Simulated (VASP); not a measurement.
# ScF3 in VASP 6.6.1, single-point calculation

INCAR

```
LDAUTYPE = 2
LASPH = .TRUE.
LMAXMIX = 4
ISMEAR = -1
IBRION = -1
LCHARG = .FALSE.
LDAUU = 3.0 0
SIGMA = 0.02
NSW = 0
PREC = Single
LWAVE = .FALSE.
NBANDS = 24
ADDGRID = .TRUE.
LREAL = .FALSE.
LDAU = .TRUE.
LDAUL = 2 -1
LDAUJ = 0 0
NELM = 120
GGA = PE
ENCUT = 520
ISIF = 2
EDIFF = 1E-7
```

KPOINTS

```
KPOINTS created by Atomic Simulation Environment
0
Gamma
6 6 6
0 0 0
```

POSCAR

```
Sc F
 1.0000000000000000
     4.0583672708999998    0.0000000000000000    0.0000000000000000
     0.0000000000000000    4.0297560033000002    0.0000000000000000
     0.0000000000000000    0.0000000000000000    4.0297560033000002
 Sc  F
   1   3
Cartesian
  0.0000000000000000  0.0000000000000000  0.0000000000000000
  2.0291836354499999  0.0000000000000000  0.0000000000000000
  0.0000000000000000  2.0148780016500001  0.0000000000000000
  0.0000000000000000  0.0000000000000000  2.0148780016500001
```

The recommended PBE PAW datasets give the neutral cell 32 valence electrons.

Command

```
mpirun -np 1 vasp_std
```

Predict the outcome of this run.

It converged. Results: gap between bands v and c on the k mesh 6.95 eV; least direct gap on the k mesh 7.46 eV; pressure 6.0 GPa. Band v is the last that the valence electrons fill when counted band by band, and c is the next.

OSZICAR

```
N       E                     dE             d eps       ncg     rms          rms(c)
DAV:   1     0.402093502162E+03    0.40209E+03   -0.15317E+04  1920   0.135E+03
DAV:   2     0.148158274444E+01   -0.40061E+03   -0.37997E+03  2576   0.430E+02
DAV:   3    -0.305894359577E+02   -0.32071E+02   -0.31801E+02  2760   0.145E+02
DAV:   4    -0.314173079203E+02   -0.82787E+00   -0.82758E+00  2088   0.228E+01
DAV:   5    -0.314475130666E+02   -0.30205E-01   -0.30202E-01  2776   0.436E+00    0.150E+01
DAV:   6    -0.264857290118E+02    0.49618E+01   -0.13853E+01  2928   0.479E+01    0.568E+00
DAV:   7    -0.264111797709E+02    0.74549E-01   -0.98349E-01  2608   0.805E+00    0.330E+00
DAV:   8    -0.263804801449E+02    0.30700E-01   -0.31713E-01  2728   0.568E+00    0.806E-01
DAV:   9    -0.263888051819E+02   -0.83250E-02   -0.23062E-01  2808   0.353E+00    0.110E+00
DAV:  10    -0.263712218049E+02    0.17583E-01   -0.70800E-02  2768   0.261E+00    0.158E-01
DAV:  11    -0.263714288989E+02   -0.20709E-03   -0.20395E-03  2608   0.687E-01    0.776E-02
DAV:  12    -0.263713119529E+02    0.11695E-03   -0.17940E-04  2288   0.253E-01    0.703E-03
DAV:  13    -0.263713143003E+02   -0.23474E-05   -0.23377E-05  2328   0.411E-02    0.657E-03
DAV:  14    -0.263713147301E+02   -0.42984E-06   -0.20440E-06  2320   0.253E-02    0.344E-03
DAV:  15    -0.263713148268E+02   -0.96672E-07   -0.52203E-07  2648   0.116E-02
   1 F= -.26371315E+02 E0= -.26371315E+02  d E =-.469520E-13
```

On sound settings PBE gives a gap of 6.20 eV on its mesh and a pressure of 2.1 GPa for the intended cell.

Timing: the VASP run behind this (4 atoms in its input) took 45 s of wall time on one MPI rank of Intel Xeon Platinum 8488C. The host was shared with other jobs, which can slow a run.
